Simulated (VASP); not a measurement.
# Te3Au (P2/m) in VASP: single point with PBEsol

Aim: the single point of Te3Au with PBEsol.

All numbers are computed with VASP 6.6.1; they aren't measurements. Logs are shortened: lines on timing, memory, paths and dates and some standing lists are left out, and cuts for length are marked.

**1. The cell of the first run**

It takes space group P2/m (No. 10, monoclinic). Conventional cell: a = 3.236 Å, b = 2.906 Å, c = 13.083 Å, α = 90.00°, β = 93.67°, γ = 90.00°. Te (site symmetry m) has 1 Au at 2.73 Å and 4 Te at 2.91 to 3.24 Å within 3.6 Å. Within 3.8 Å of Te (site symmetry 2/m) lie 4 Te at 2.91 to 3.24 Å. Au (site symmetry 2/m) has 2 Te at 2.73 Å and 4 Au at 2.91 to 3.24 Å within 3.6 Å.

**2. Single point, PBEsol (strained and its atoms moved)**

The input, INCAR:

```
SYSTEM = Te3Au
PREC     = Accurate       ! precision mode
ENCUT    = 520            ! plane-wave cutoff, eV
EDIFF    = 1E-6           ! SCF threshold, eV
ISMEAR   = 0              ! smearing method
SIGMA    = 0.1            ! smearing width, eV
LREAL    = .False.        ! projectors in reciprocal space
LASPH    = .True.         ! aspherical terms in the spheres
NELM     = 100            ! most SCF steps
ALGO     = Normal         ! electronic algorithm
ISIF     = 2              ! what is computed and relaxed
LWAVE    = .False.        ! write WAVECAR
LCHARG   = .True.         ! write CHGCAR
GGA      = PS             ! functional
LELF     = .True.         ! ELF
LVHAR    = .True.       
NBANDS   = 22             ! bands
```

The input, KPOINTS:

```
regular mesh
0
Gamma
  12 12 4
  0 0 0
```

The input, POSCAR:

```
Te3Au
1.0
    2.9057098843      0.0000000000      0.0000000000
    0.0000000000      3.2345235320      0.1018894149
    0.0000000000      0.4249321886     13.0759812165
Te Au
3 1
Direct
    0.0000000000     -0.0070037338      0.2088337574
    0.0000000000      0.0000000000      0.5000000000
    0.0000000000      0.0070037338      0.7911662426
    0.0000000000      0.0000000000      0.0000000000
```

Potentials or basis: VASP PAW PBE potentials, release 64 (Te, Au).

Command:

```console
> cat potpaw_PBE.64/Te/POTCAR potpaw_PBE.64/Au/POTCAR > POTCAR
> mpirun -np 1 vasp_std > vasp.out
```

OUTCAR:

```text
SYSTEM = Te3Au
   PREC = Accurate
   ENCUT = 520
   EDIFF = 1E-6
   ISMEAR = 0
   LREAL = .False.
   LASPH = .True.
   NELM = 100
   ISIF = 2
   GGA = PS

 ion  position               nearest neighbor table
   1  0.000  0.993  0.209-   4 2.73
   2  0.000  0.000  0.500-
   3  0.000  0.007  0.791-   4 2.73
   4  0.000  0.000  0.000-   1 2.73   3 2.73

  LATTYP: Found a simple monoclinic cell.
 ALAT       =     3.2361279227
 B/A-ratio  =     0.8978971023
 C/A-ratio  =     4.0427585839
 COS(beta)  =    -0.0639322719

  Lattice vectors:

 A1 = (   0.0000000000,   3.2345235320,   0.1018894149)
 A2 = (   2.9057098843,   0.0000000000,   0.0000000000)
 A3 = (   0.0000000000,  -0.4249321886, -13.0759812165)

Analysis of symmetry for initial positions (statically):
=====================================================================
 Subroutine PRICEL returns:
 Original cell was already a primitive cell.

 Routine SETGRP: Setting up the symmetry group for a
 simple monoclinic supercell.

 Subroutine GETGRP returns: Found  4 space group operations
 (whereof  4 operations were pure point group operations)
 out of a pool of  4 trial point group operations.

The static configuration has the point symmetry C_2h.

Analysis of symmetry for dynamics (positions and initial velocities):
=====================================================================
 Subroutine PRICEL returns:
 Original cell was already a primitive cell.

 Routine SETGRP: Setting up the symmetry group for a
 simple monoclinic supercell.

 Subroutine GETGRP returns: Found  4 space group operations
 (whereof  4 operations were pure point group operations)
 out of a pool of  4 trial point group operations.

The dynamic configuration has the point symmetry C_2h.

 Subroutine INISYM returns: Found  4 space group operations
 (whereof  4 operations are pure point group operations),
 and found     1 'primitive' translations

----------------------------------------------------------------------------------------

                                     Primitive cell

  volume of cell :     122.7699

  direct lattice vectors                    reciprocal lattice vectors
     2.905709884  0.000000000  0.000000000     0.344149980  0.000000000  0.000000000
     0.000000000  3.234523532  0.101889415     0.000000000  0.309481356 -0.010057264
     0.000000000  0.424932189 13.075981217     0.000000000 -0.002411511  0.076554464

  length of vectors
     2.905709884  3.236127923 13.082883938     0.344149980  0.309644729  0.076592436

  position of ions in fractional coordinates (direct lattice)
     0.000000000  0.992996266  0.208833757
     0.000000000  0.000000000  0.500000000
     0.000000000  0.007003734  0.791166243
     0.000000000  0.000000000  0.000000000

  ion indices of the primitive-cell ions
   primitive index   ion index
                 1           1
                 2           2
                 3           3
                 4           4

----------------------------------------------------------------------------------------

 KPOINTS: regular mesh

Automatic generation of k-mesh.
 Grid dimensions read from file:
 generate k-points for:   12   12    4

 Generating k-lattice:

  Cartesian coordinates                     Fractional coordinates (reciprocal lattice)
     0.028679165  0.000000000  0.000000000     0.083333333  0.000000000  0.000000000
     0.000000000  0.025790113 -0.000838105     0.000000000  0.083333333 -0.000000000
     0.000000000 -0.000602878  0.019138616     0.000000000  0.000000000  0.250000000

  Length of vectors
     0.028679165  0.025803727  0.019148109

  Shift w.r.t. Gamma in fractional coordinates (k-lattice)
     0.000000000  0.000000000  0.000000000

 Subroutine IBZKPT returns following result:
 ===========================================

 Found    182 irreducible k-points:

 Following reciprocal coordinates:
            Coordinates               Weight
  0.000000  0.000000  0.000000      1.000000
  0.083333  0.000000  0.000000      2.000000
  0.166667  0.000000  0.000000      2.000000
  0.250000  0.000000  0.000000      2.000000
  0.333333  0.000000  0.000000      2.000000
  0.416667  0.000000  0.000000      2.000000
[... 16 lines left out ...]
  0.083333  0.250000  0.000000      4.000000
  0.166667  0.250000  0.000000      4.000000
 [... further k-points ...]
   k-points           NKPTS =    182   k-points in BZ     NKDIM =    182   number of bands    NBANDS=     22
   number of dos      NEDOS =    301   number of ions     NIONS =      4
   total plane-waves  NPLWV =  56448
   dimension x,y,z NGX =    24 NGY =   24 NGZ =   98
   dimension x,y,z NGXF=    48 NGYF=   48 NGZF=  196
   ions per type =               3   1
   NGX,Y,Z   is equivalent  to a cutoff of  13.73, 12.33, 12.45 a.u.
   NGXF,Y,Z  is equivalent  to a cutoff of  27.46, 24.66, 24.91 a.u.
 SYSTEM =  Te3Au
   PREC   = accura    normal or accurate (medium, high low for compatibility)
   ISTART =      0    job   : 0-new  1-cont  2-samecut
   ICHARG =      2    charge: 1-file 2-atom 10-const
   ISPIN  =      1    spin polarized calculation?
   LNONCOLLINEAR =      F non collinear calculations
   LSORBIT =      F    spin-orbit coupling
   LASPH  =      T    aspherical Exc in radial PAW
   ENCUT  =  520.0 eV  38.22 Ry    6.18 a.u.   5.40  6.02 24.33*2*pi/ulx,y,z
   NELM   =    100;   NELMIN=  2; NELMDL= -5     # of ELM steps
   EDIFF  = 0.1E-05   stopping-criterion for ELM
   LREAL  =      F    real-space projection
   EDIFFG = 0.1E-04   stopping-criterion for IOM
   NSW    =      0    number of steps for IOM
   IBRION =     -1    ionic relax: 0-MD 1-quasi-New 2-CG
   NFREE  =      0    steps in history (QN), initial steepest desc. (CG)
   ISIF   =      2    stress and relaxation
   ISYM   =      2    0-nonsym 1-usesym 2-fastsym
   POTIM  = 0.5000    time-step for ionic-motion
   TEBEG  =    0.0;   TEEND  =   0.0 temperature during run
   PSTRESS=    0.0 pullay stress
   NELECT =      29.0000    total number of electrons
   NUPDOWN=      -1.0000    fix difference up-down
   EMIN   =  10.00;   EMAX   =-10.00  energy-range for DOS
   EFERMI =   0.00;   METHOD = LEGACY
   ISMEAR =     0;   SIGMA  =   0.10  broadening in eV -4-tet -1-fermi 0-gaus
   EFERMI_NEDOS =   21; number of points for ismear=-14 and -15
   IALGO  =     38    algorithm
   IMIX   =      4    mixing-type and parameters
     AMIX     =   0.40;   BMIX     =  1.00
     AMIX_MAG =   1.60;   BMIX_MAG =  1.00
  volume/ion in A,a.u.               =      30.69       207.12
  Fermi-wavevector in a.u.,A,eV,Ry     =   1.011991  1.912386 13.934088  1.024127
  Thomas-Fermi vector in A             =   2.145074
   LORBIT       =      0    0 simple, 1 ext, 2 COOP (PROOUT), +10 PAW based schemes
   GGA     = PS    functional components
   LHFCALC =     F    Hartree Fock is set to
   AEXX    =    0.0000 exact exchange contribution
   IVDW    =     0    specifies the selected vdW correction
   LEPSILON=     F    determine dielectric tensor
   LRPA    =     F    only Hartree local field effects (RPA)
 non-spin polarized calculation
 Gauss-broadening in eV      SIGMA  =   0.10
  energy-cutoff  :      520.00
  volume of cell :      122.77
 maximum number of plane-waves:      3342
 NGX is ok and might be reduce to    24
   NGX = 11   NGY = 13   NGZ = 49

 number of electron      29.0000003 magnetization

 Free energy of the ion-electron system (eV)
  ---------------------------------------------------
  ext. energy  EPLUGINS =         0.00000000
  ---------------------------------------------------
  free energy    TOTEN  =       -14.05880184 eV

  energy without entropy =      -14.05212663  energy(sigma->0) =      -14.05546423

 E-fermi :   5.8899     XC(G=0):  -9.5810

 val. band max:        5.8774246274   @ k =   0.5000   0.2500   0.0000
 cond. band min:       5.8995330243   @ k =   0.5000   0.0833   0.0000
 fundamental gap:      0.0221083969
 Fermi energy:         5.8898858332

 k-point     1 :       0.0000    0.0000    0.0000
  band No.  band energies     occupation
      1      -7.7979      2.00000
      2      -7.6161      2.00000
      3      -7.0432      2.00000
      4      -0.5223      2.00000
      5       0.5197      2.00000
      6       0.9776      2.00000
[... 14 lines left out ...]
     21      12.1489      0.00000
     22      12.3855      0.00000

 k-point     2 :       0.0833    0.0000    0.0000
  band No.  band energies     occupation
      1      -7.6817      2.00000
      2      -7.4994      2.00000
      3      -6.9256      2.00000
      4      -0.3846      2.00000
      5       0.6376      2.00000
      6       1.0710      2.00000
[... 14 lines left out ...]
     21      12.3158      0.00000
     22      12.5393      0.00000

 k-point     3 :       0.1667    0.0000    0.0000
  band No.  band energies     occupation
      1      -7.3370      2.00000
      2      -7.1524      2.00000
      3      -6.5758      2.00000
      4      -0.0306      2.00000
      5       0.9944      2.00000
      6       1.3141      2.00000
[... 14 lines left out ...]
     21      12.6529      0.00000
     22      12.8334      0.00000

 k-point     4 :       0.2500    0.0000    0.0000
  band No.  band energies     occupation
      1      -6.7795      2.00000
      2      -6.5885      2.00000
      3      -6.0071      2.00000
      4       0.3854      2.00000
      5       1.3807      2.00000
      6       1.4519      2.00000
[... 14 lines left out ...]
     21      12.9165      0.00000
     22      13.0071      0.00000

 k-point     5 :       0.3333    0.0000    0.0000
  band No.  band energies     occupation
      1      -6.0554      2.00000
      2      -5.8487      2.00000
      3      -5.2608      2.00000
      4       0.6867      2.00000
      5       0.9521      2.00000
      6       1.5604      2.00000
[... 14 lines left out ...]
     21      13.2812      0.00000
     22      13.2905      0.00000

 k-point     6 :       0.4167    0.0000    0.0000
  band No.  band energies     occupation
      1      -5.3077      2.00000
      2      -5.0679      2.00000
      3      -4.4736      2.00000
      4      -0.0968      2.00000
      5       0.1447      2.00000
      6       0.8407      2.00000
[... 14 lines left out ...]
     21      12.3416      0.00000
     22      12.9057      0.00000

 k-point     7 :       0.5000    0.0000    0.0000
  band No.  band energies     occupation
      1      -4.9338      2.00000
      2      -4.6641      2.00000
      3      -4.0674      2.00000
      4      -0.6732      2.00000
      5      -0.4313      2.00000
      6       0.1932      2.00000
[... 324 lines left out ...]
      6       1.0932      2.00000
[... 14 lines left out ...]
     21      12.3561      0.00000
     22      12.7992      0.00000

 k-point    21 :       0.5000    0.1667    0.0000
  band No.  band energies     occupation
      1      -4.6350      2.00000
      2      -4.3553      2.00000
      3      -3.7533      2.00000
      4      -0.4466      2.00000
      5      -0.1691      2.00000
      6       0.4557      2.00000
[... 14 lines left out ...]
     21      11.6305      0.00000
     22      12.3702      0.00000

 k-point    22 :       0.0000    0.2500    0.0000
  band No.  band energies     occupation
      1      -7.1681      2.00000
      2      -6.9802      2.00000
      3      -6.3993      2.00000
      4       0.0325      2.00000
      5       0.6419      2.00000
      6       1.3859      2.00000
[... 14 lines left out ...]
     21      12.0653      0.00000
     22      12.9713      0.00000

 k-point    23 :       0.0833    0.2500    0.0000
  band No.  band energies     occupation
      1      -7.0518      2.00000
      2      -6.8633      2.00000
      3      -6.2813      2.00000
      4       0.1616      2.00000
      5       0.7694      2.00000
      6       1.4448      2.00000
[... 14 lines left out ...]
     21      12.2140      0.00000
     22      13.0942      0.00000

 k-point    24 :       0.1667    0.2500    0.0000
  band No.  band energies     occupation
      1      -6.7069      2.00000
      2      -6.5153      2.00000
      3      -5.9302      2.00000
      4       0.4504      2.00000
      5       1.2135      2.00000
      6       1.5889      2.00000
[... 14 lines left out ...]
     21      12.5985      0.00000
     22      13.3944      0.00000

 [... further k-points ...]

------------------------ aborting loop because EDIFF is reached ----------------------------------------

  FORCE on cell =-STRESS in cart. coord.  units (eV):
  Direction    XX          YY          ZZ          XY          YZ          ZX
  --------------------------------------------------------------------------------------
  -------------------------------------------------------------------------------------
  Total        4.8979313     -2.4163955     -5.2135612      0.0000000     -0.2587472      0.0000000
  in kB       63.9191840    -31.5345445    -68.0382305      0.0000000     -3.3767135      0.0000000
  external PRESSURE =     -11.8845303 kB  Pullay stress =       0.0000000 kB

 VOLUME and BASIS-vectors are now :
 -----------------------------------------------------------------------------
  energy-cutoff  :      520.00
  volume of cell :      122.77
      direct lattice vectors                 reciprocal lattice vectors
     2.905709884  0.000000000  0.000000000     0.344149980  0.000000000  0.000000000
     0.000000000  3.234523532  0.101889415     0.000000000  0.309481356 -0.010057264
     0.000000000  0.424932189 13.075981217     0.000000000 -0.002411511  0.076554464

 POSITION                                       TOTAL-FORCE (eV/Angst)
 -----------------------------------------------------------------------------------
      0.00000      3.30061      2.83188        -0.000000     -0.024159     -0.563405
      0.00000      0.21247      6.53799         0.000000      0.000000      0.000000
      0.00000      0.35885     10.34599         0.000000      0.024159      0.563405
      0.00000      0.00000      0.00000         0.000000      0.000000      0.000000
 -----------------------------------------------------------------------------------
    total drift:                                0.000000      0.000000     -0.000000

  FREE ENERGIE OF THE ION-ELECTRON SYSTEM (eV)
  ---------------------------------------------------
  free  energy   TOTEN  =       -14.0588018415 eV

  energy  without entropy=      -14.0521266251  energy(sigma->0) =      -14.05546423
```

Wall time 8.8 min (1 thread of Oxide Virtual Turin-like, shared host); peak memory 0.53 GiB.

Results:

- Free energy: -14.0588 eV
- Pressure: -1.2 GPa
- Largest force: 0.564 eV/Å

Forces on the atoms (eV/Å):
```
Te   0.000 -0.024 -0.563
Te   0.000  0.000  0.000
Te   0.000  0.024  0.563
Au   0.000  0.000  0.000
```

Stress tensor (GPa, compression positive):
```
 6.39  0.00  0.00
 0.00 -3.15 -0.34
 0.00 -0.34 -6.80
```

Caveat: the cell differs from its parent crystal (strained and its atoms moved); the PAW data sets were made with another functional, which shifts forces and pressure a little; spin-orbit coupling is left out, which moves the levels of the heavy elements; this functional lacks dispersion, which binds the layers, so the pressure and a relaxed spacing across them are unreliable.
